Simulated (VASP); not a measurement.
# ZnAg3 (I4/mmm) in VASP: relaxation of cell and atoms with PBEsol

Aim: the relaxation of cell and atoms of ZnAg3 with PBEsol.

Everything below comes from runs of VASP 6.6.1. Logs are shortened: lines on timing, memory, paths and dates and some standing lists are left out, and cuts for length are marked.

### 1 The cell of the first run

It takes space group I4/mmm (No. 139, tetragonal). The conventional cell has a = 4.027 Å, b = 4.027 Å, c = 8.144 Å, α = 90.00°, β = 90.00°, γ = 90.00°. Within 3.8 Å of Zn (site symmetry 4/mmm) lie 12 Ag at 2.85 to 2.86 Å. Within 3.8 Å of Ag (site symmetry -4m2) lie 8 Ag at 2.85 to 2.86 Å and 4 Zn at 2.86 Å. Ag (site symmetry 4/mmm) has 4 Zn at 2.85 Å and 8 Ag at 2.86 Å within 3.8 Å.

### 2 Relaxation of cell and atoms, PBEsol

Input file INCAR:

```
PREC = Accurate
ENCUT = 600
EDIFF = 1E-7
ISMEAR = 0
SIGMA = 0.1
LREAL = F
LASPH = T
NELM = 80
ALGO = Fast
ISIF = 3
LWAVE = F
LCHARG = F
GGA = PS
IBRION = 2
NSW = 100
EDIFFG = -0.005
```

Input file KPOINTS:

```
Automatic mesh
0
Gamma
  14 14 14
```

Input file POSCAR:

```
ZnAg3
1.0
   -2.0133891200      2.0133891200      4.0720367700
    2.0133891200     -2.0133891200      4.0720367700
    2.0133891200      2.0133891200     -4.0720367700
Zn Ag
1 3
Direct
    0.0000000000      0.0000000000      0.0000000000
    0.7500000000      0.2500000000      0.5000000000
    0.2500000000      0.7500000000      0.5000000000
    0.5000000000      0.5000000000      0.0000000000
```

Potentials or basis: VASP PAW PBE potentials, release 64 (Zn, Ag).

Launch:

```
$ cat potpaw_PBE.64/Zn/POTCAR potpaw_PBE.64/Ag/POTCAR > POTCAR
$ mpirun -np 1 vasp_std > vasp.out
```

OUTCAR:

```text
PREC = Accurate
   ENCUT = 600
   EDIFF = 1E-7
   ISMEAR = 0
   LREAL = F
   LASPH = T
   NELM = 80
   ISIF = 3
   GGA = PS
   IBRION = 2
   NSW = 100
   EDIFFG = -0.005

 ion  position               nearest neighbor table
   1  0.000  0.000  0.000-   4 2.85   4 2.85   4 2.85   4 2.85   3 2.86   2 2.86   3 2.86   2 2.86
                             2 2.86   2 2.86   3 2.86   3 2.86
   2  0.750  0.250  0.500-   3 2.85   3 2.85   3 2.85   3 2.85   4 2.86   1 2.86   4 2.86   1 2.86
                             4 2.86   4 2.86   1 2.86   1 2.86
   3  0.250  0.750  0.500-   2 2.85   2 2.85   2 2.85   2 2.85   4 2.86   1 2.86   4 2.86   1 2.86
                             1 2.86   1 2.86   4 2.86   4 2.86
   4  0.500  0.500  0.000-   1 2.85   1 2.85   1 2.85   1 2.85   3 2.86   2 2.86   3 2.86   2 2.86
                             3 2.86   3 2.86   2 2.86   2 2.86

  LATTYP: Found a body centered tetragonal cell.
 ALAT       =     4.0267782400
 C/A-ratio  =     2.0224787795

  Lattice vectors:

 A1 = (  -2.0133891200,   2.0133891200,   4.0720367700)
 A2 = (   2.0133891200,  -2.0133891200,   4.0720367700)
 A3 = (   2.0133891200,   2.0133891200,  -4.0720367700)

Analysis of symmetry for initial positions (statically):
=====================================================================
 Subroutine PRICEL returns:
 Original cell was already a primitive cell.

 Routine SETGRP: Setting up the symmetry group for a
 body centered tetragonal supercell.

 Subroutine GETGRP returns: Found 16 space group operations
 (whereof 16 operations were pure point group operations)
 out of a pool of 16 trial point group operations.

The static configuration has the point symmetry D_4h.

Analysis of symmetry for dynamics (positions and initial velocities):
=====================================================================
 Subroutine PRICEL returns:
 Original cell was already a primitive cell.

 Routine SETGRP: Setting up the symmetry group for a
 body centered tetragonal supercell.

 Subroutine GETGRP returns: Found 16 space group operations
 (whereof 16 operations were pure point group operations)
 out of a pool of 16 trial point group operations.

The dynamic configuration has the point symmetry D_4h.

 Subroutine INISYM returns: Found 16 space group operations
 (whereof 16 operations are pure point group operations),
 and found     1 'primitive' translations

----------------------------------------------------------------------------------------

                                     Primitive cell

  volume of cell :      66.0278

  direct lattice vectors                    reciprocal lattice vectors
    -2.013389120  2.013389120  4.072036770     0.000000000  0.248337490  0.122788675
     2.013389120 -2.013389120  4.072036770     0.248337490  0.000000000  0.122788675
     2.013389120  2.013389120 -4.072036770     0.248337490  0.248337490  0.000000000

  length of vectors
     4.968798140  4.968798140  4.968798140     0.277035318  0.277035318  0.351202246

  position of ions in fractional coordinates (direct lattice)
     0.000000000  0.000000000  0.000000000
     0.750000000  0.250000000  0.500000000
     0.250000000  0.750000000  0.500000000
     0.500000000  0.500000000  0.000000000

  ion indices of the primitive-cell ions
   primitive index   ion index
                 1           1
                 2           2
                 3           3
                 4           4

----------------------------------------------------------------------------------------

 KPOINTS: Automatic mesh

Automatic generation of k-mesh.
 Grid dimensions read from file:
 generate k-points for:   14   14   14

 Generating k-lattice:

  Cartesian coordinates                     Fractional coordinates (reciprocal lattice)
     0.000000000  0.017738392  0.008770620     0.071428571  0.000000000  0.000000000
     0.017738392  0.000000000  0.008770620     0.000000000  0.071428571  0.000000000
     0.017738392  0.017738392  0.000000000     0.000000000  0.000000000  0.071428571

  Length of vectors
     0.019788237  0.019788237  0.025085875

  Shift w.r.t. Gamma in fractional coordinates (k-lattice)
     0.000000000  0.000000000  0.000000000

 Subroutine IBZKPT returns following result:
 ===========================================

 Found    244 irreducible k-points:

 Following reciprocal coordinates:
            Coordinates               Weight
  0.000000  0.000000  0.000000      1.000000
  0.071429 -0.000000  0.000000      8.000000
  0.142857  0.000000  0.000000      8.000000
  0.214286  0.000000 -0.000000      8.000000
  0.285714  0.000000  0.000000      8.000000
  0.357143  0.000000 -0.000000      8.000000
[... 16 lines left out ...]
  0.214286  0.142857 -0.000000     16.000000
  0.285714  0.142857 -0.000000     16.000000
 [... further k-points ...]
   k-points           NKPTS =    244   k-points in BZ     NKDIM =    244   number of bands    NBANDS=     27
   number of dos      NEDOS =    301   number of ions     NIONS =      4
   total plane-waves  NPLWV =  64000
   dimension x,y,z NGX =    40 NGY =   40 NGZ =   40
   dimension x,y,z NGXF=    80 NGYF=   80 NGZF=   80
   ions per type =               1   3
   NGX,Y,Z   is equivalent  to a cutoff of  13.38, 13.38, 13.38 a.u.
   NGXF,Y,Z  is equivalent  to a cutoff of  26.77, 26.77, 26.77 a.u.
 SYSTEM =  unknown system
   PREC   = accura    normal or accurate (medium, high low for compatibility)
   ISTART =      0    job   : 0-new  1-cont  2-samecut
   ICHARG =      2    charge: 1-file 2-atom 10-const
   ISPIN  =      1    spin polarized calculation?
   LNONCOLLINEAR =      F non collinear calculations
   LSORBIT =      F    spin-orbit coupling
   LASPH  =      T    aspherical Exc in radial PAW
   ENCUT  =  600.0 eV  44.10 Ry    6.64 a.u.   9.92  9.92  9.92*2*pi/ulx,y,z
   NELM   =     80;   NELMIN=  2; NELMDL= -5     # of ELM steps
   EDIFF  = 0.1E-06   stopping-criterion for ELM
   LREAL  =      F    real-space projection
   EDIFFG = -.5E-02   stopping-criterion for IOM
   NSW    =    100    number of steps for IOM
   IBRION =      2    ionic relax: 0-MD 1-quasi-New 2-CG
   NFREE  =      1    steps in history (QN), initial steepest desc. (CG)
   ISIF   =      3    stress and relaxation
   ISYM   =      2    0-nonsym 1-usesym 2-fastsym
   POTIM  = 0.5000    time-step for ionic-motion
   TEBEG  =    0.0;   TEEND  =   0.0 temperature during run
   PSTRESS=    0.0 pullay stress
   NELECT =      45.0000    total number of electrons
   NUPDOWN=      -1.0000    fix difference up-down
   EMIN   =  10.00;   EMAX   =-10.00  energy-range for DOS
   EFERMI =   0.00;   METHOD = LEGACY
   ISMEAR =     0;   SIGMA  =   0.10  broadening in eV -4-tet -1-fermi 0-gaus
   EFERMI_NEDOS =   21; number of points for ismear=-14 and -15
   IALGO  =     68    algorithm
   IMIX   =      4    mixing-type and parameters
     AMIX     =   0.40;   BMIX     =  1.00
     AMIX_MAG =   1.60;   BMIX_MAG =  1.00
  volume/ion in A,a.u.               =      16.51       111.39
  Fermi-wavevector in a.u.,A,eV,Ry     =   1.440688  2.722506 28.240010  2.075582
  Thomas-Fermi vector in A             =   2.559404
   LORBIT       =      0    0 simple, 1 ext, 2 COOP (PROOUT), +10 PAW based schemes
   GGA     = PS    functional components
   LHFCALC =     F    Hartree Fock is set to
   AEXX    =    0.0000 exact exchange contribution
   IVDW    =     0    specifies the selected vdW correction
   LEPSILON=     F    determine dielectric tensor
   LRPA    =     F    only Hartree local field effects (RPA)
 conjugate gradient relaxation of ions
 non-spin polarized calculation
 RMM-DIIS sequential band-by-band and
 Gauss-broadening in eV      SIGMA  =   0.10
  energy-cutoff  :      600.00
  volume of cell :       66.03
 maximum number of plane-waves:      2228
   NGX = 19   NGY = 19   NGZ = 19

--------------------------------------- Ionic step        1  -------------------------------------------

 number of electron      44.9999999 magnetization

 Free energy of the ion-electron system (eV)
  ---------------------------------------------------
  ext. energy  EPLUGINS =         0.00000000
  ---------------------------------------------------
  free energy    TOTEN  =       -11.63548022 eV

  energy without entropy =      -11.62972936  energy(sigma->0) =      -11.63260479

------------------------ aborting loop because EDIFF is reached ----------------------------------------

  FORCE on cell =-STRESS in cart. coord.  units (eV):
  Direction    XX          YY          ZZ          XY          YZ          ZX
  --------------------------------------------------------------------------------------
  -------------------------------------------------------------------------------------
  Total       -1.4848266     -1.4848266     -1.4547998      0.0000000      0.0000000     -0.0000000
  in kB      -36.0295799    -36.0295799    -35.3009738      0.0000000      0.0000000     -0.0000000
  external PRESSURE =     -35.7867112 kB  Pullay stress =       0.0000000 kB
[... 61 lines left out ...]
  energy  without entropy=      -11.6452187073  energy(sigma->0) =      -11.64787547

--------------------------------------- Ionic step        3  -------------------------------------------

 number of electron      45.0000012 magnetization

 Free energy of the ion-electron system (eV)
  ---------------------------------------------------
  ext. energy  EPLUGINS =         0.00000000
  ---------------------------------------------------
  free energy    TOTEN  =       -11.66054475 eV

  energy without entropy =      -11.65507069  energy(sigma->0) =      -11.65780772

 E-fermi :   7.6205     XC(G=0): -12.4806

 val. band max:        7.6126020767   @ k =   0.3571   0.2857   0.0000
 cond. band min:       7.6222978631   @ k =  -0.2857  -0.2857   0.0714
 fundamental gap:      0.0096957864
 Fermi energy:         7.6205177216

 k-point     1 :       0.0000    0.0000    0.0000
  band No.  band energies     occupation
      1      -1.2986      2.00000
      2       0.0193      2.00000
      3       0.0584      2.00000
      4       0.1852      2.00000
      5       0.3340      2.00000
      6       0.3340      2.00000
[... 709 lines left out ...]
     26      13.5307      0.00000
     27      14.4304      0.00000

 [... further k-points ...]

------------------------ aborting loop because EDIFF is reached ----------------------------------------

  FORCE on cell =-STRESS in cart. coord.  units (eV):
  Direction    XX          YY          ZZ          XY          YZ          ZX
  --------------------------------------------------------------------------------------
  -------------------------------------------------------------------------------------
  Total       -0.0118959     -0.0118959      0.0028387      0.0000000     -0.0000000      0.0000000
  in kB       -0.2984420     -0.2984420      0.0712162      0.0000000     -0.0000000      0.0000000
  external PRESSURE =      -0.1752226 kB  Pullay stress =       0.0000000 kB
[... 19 lines left out ...]
  FREE ENERGIE OF THE ION-ELECTRON SYSTEM (eV)
  ---------------------------------------------------
  free  energy   TOTEN  =       -11.6605447463 eV

  energy  without entropy=      -11.6550706912  energy(sigma->0) =      -11.65780772

 reached required accuracy - stopping structural energy minimisation
```

Wall time 56 min (1 thread of Intel Xeon 8259CL, shared host); peak memory 0.63 GiB.

What came out:

- Free energy: -11.6605 eV
- Relaxed volume: 15.97 Å³/atom
- Relaxed cell: a = 4.914 Å, b = 4.914 Å, c = 4.914 Å, α = 132.20°, β = 132.20°, γ = 69.91°
- Space group after relaxing (to 0.1 Å): I4/mmm (No. 139)
- Energy gained by relaxing: 6.3 meV/atom
- Ionic steps: 3
- Pressure after relaxing: 0.0 GPa
- Band gap on the k mesh: zero (an odd number of electrons rules out a gap without spin polarisation)

Step by step:
| step | energy change (eV) | largest force (eV/Å) | pressure (GPa) | volume (Å³) |
| --- | --- | --- | --- | --- |
| 1 | 0.0000 | 0.0000 | -3.58 | 66.03 |
| 2 | -0.0151 | 0.0000 | 2.55 | 62.57 |
| 3 | -0.0251 | 0.0000 | -0.02 | 63.86 |

Final structure:
```
Zn Ag
1.0
    -1.99099    1.99099    4.02765
     1.99099   -1.99099    4.02765
     1.99099    1.99099   -4.02765
Zn Ag
1 3
Direct
  0.00000 0.00000 0.00000
  0.75000 0.25000 0.50000
  0.25000 0.75000 0.50000
  0.50000 0.50000 0.00000
```

Caveat: the PAW data sets were made with another functional, which shifts forces and pressure a little.
